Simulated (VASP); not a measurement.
Write the native input for VASP 6.6.1 that does the following.

* Task: single point
* Functional: PBE
* Potentials or basis: VASP PAW PBE potentials, release 64 (Ba_sv, Y_sv, O, Re)
* Cutoff: 520 eV
* k mesh: 3 × 3 × 3
* Occupations: methfessel-paxton, width 0.15 eV
* Spin: no spin polarisation
* Dipole correction: no
* Further INCAR settings: ALGO = Fast; EDIFF = 1e-06; NBANDS = 44

The structure of Ba2YReO5 (a cell with a defect) lies in POSCAR:

```
Ba2YReO5
1.0
    0.0000000000      4.1328480000      4.1328480000
    4.1328480000      0.0000000000      4.1328480000
    4.1328480000      4.1328480000      0.0000000000
Ba Y O Re
2 1 5 1
Direct
    0.2445601677      0.2632138903      0.2575814547
    0.7700785270      0.7391376358      0.7334076888
    0.5094225580      0.5038772295      0.4933413956
    0.7320569254      0.2382526529      0.2417163661
    0.2151872026      0.7555199223      0.7589862971
    0.7402729304      0.2281365054      0.7696209732
    0.3022077028     -0.0868530611      1.0830803601
    0.7484093294      0.7758862654      0.2216953055
    0.0069115777      0.0022714361     -0.0050252272
```

These files were run (other wordings do the same):

INCAR

```
PREC     = Accurate       # precision mode
ENCUT    = 520            # plane-wave cutoff, eV
EDIFF    = 1E-6           # SCF threshold, eV
ISMEAR   = 1              # smearing method
SIGMA    = 0.15           # smearing width, eV
LREAL    = F              # projectors in reciprocal space
LASPH    = T              # aspherical terms in the spheres
NELM     = 100            # most SCF steps
ALGO     = Fast           # electronic algorithm
ISIF     = 2              # what is computed and relaxed
LWAVE    = F              # write WAVECAR
LCHARG   = F              # write CHGCAR
GGA      = PE             # functional
NBANDS   = 44             # bands
```

KPOINTS

```
regular mesh
0
Gamma
  3 3 3
```

Potentials or basis: VASP PAW PBE potentials, release 64 (Ba_sv, Y_sv, O, Re).

Launch:

```console
$ cat potpaw_PBE.64/Ba_sv/POTCAR potpaw_PBE.64/Y_sv/POTCAR potpaw_PBE.64/O/POTCAR potpaw_PBE.64/Re/POTCAR > POTCAR
$ mpirun -np 1 vasp_std > vasp.out
```

Results of the run:

* Pressure: 10.0 GPa
* Largest force: 1.004 eV/Å
* Band gap on the k mesh: 0.19 eV, direct

Caveat: the k mesh is coarse (spacing up to 0.44 Å⁻¹), so the values aren't converged; spin-orbit coupling is left out, which moves the levels of the heavy elements.

Run time: 8.2 min on 1 thread of Intel(R) Xeon(R) 6975P-C (Granite Rapids) (shared host), peak memory 0.38 GiB.
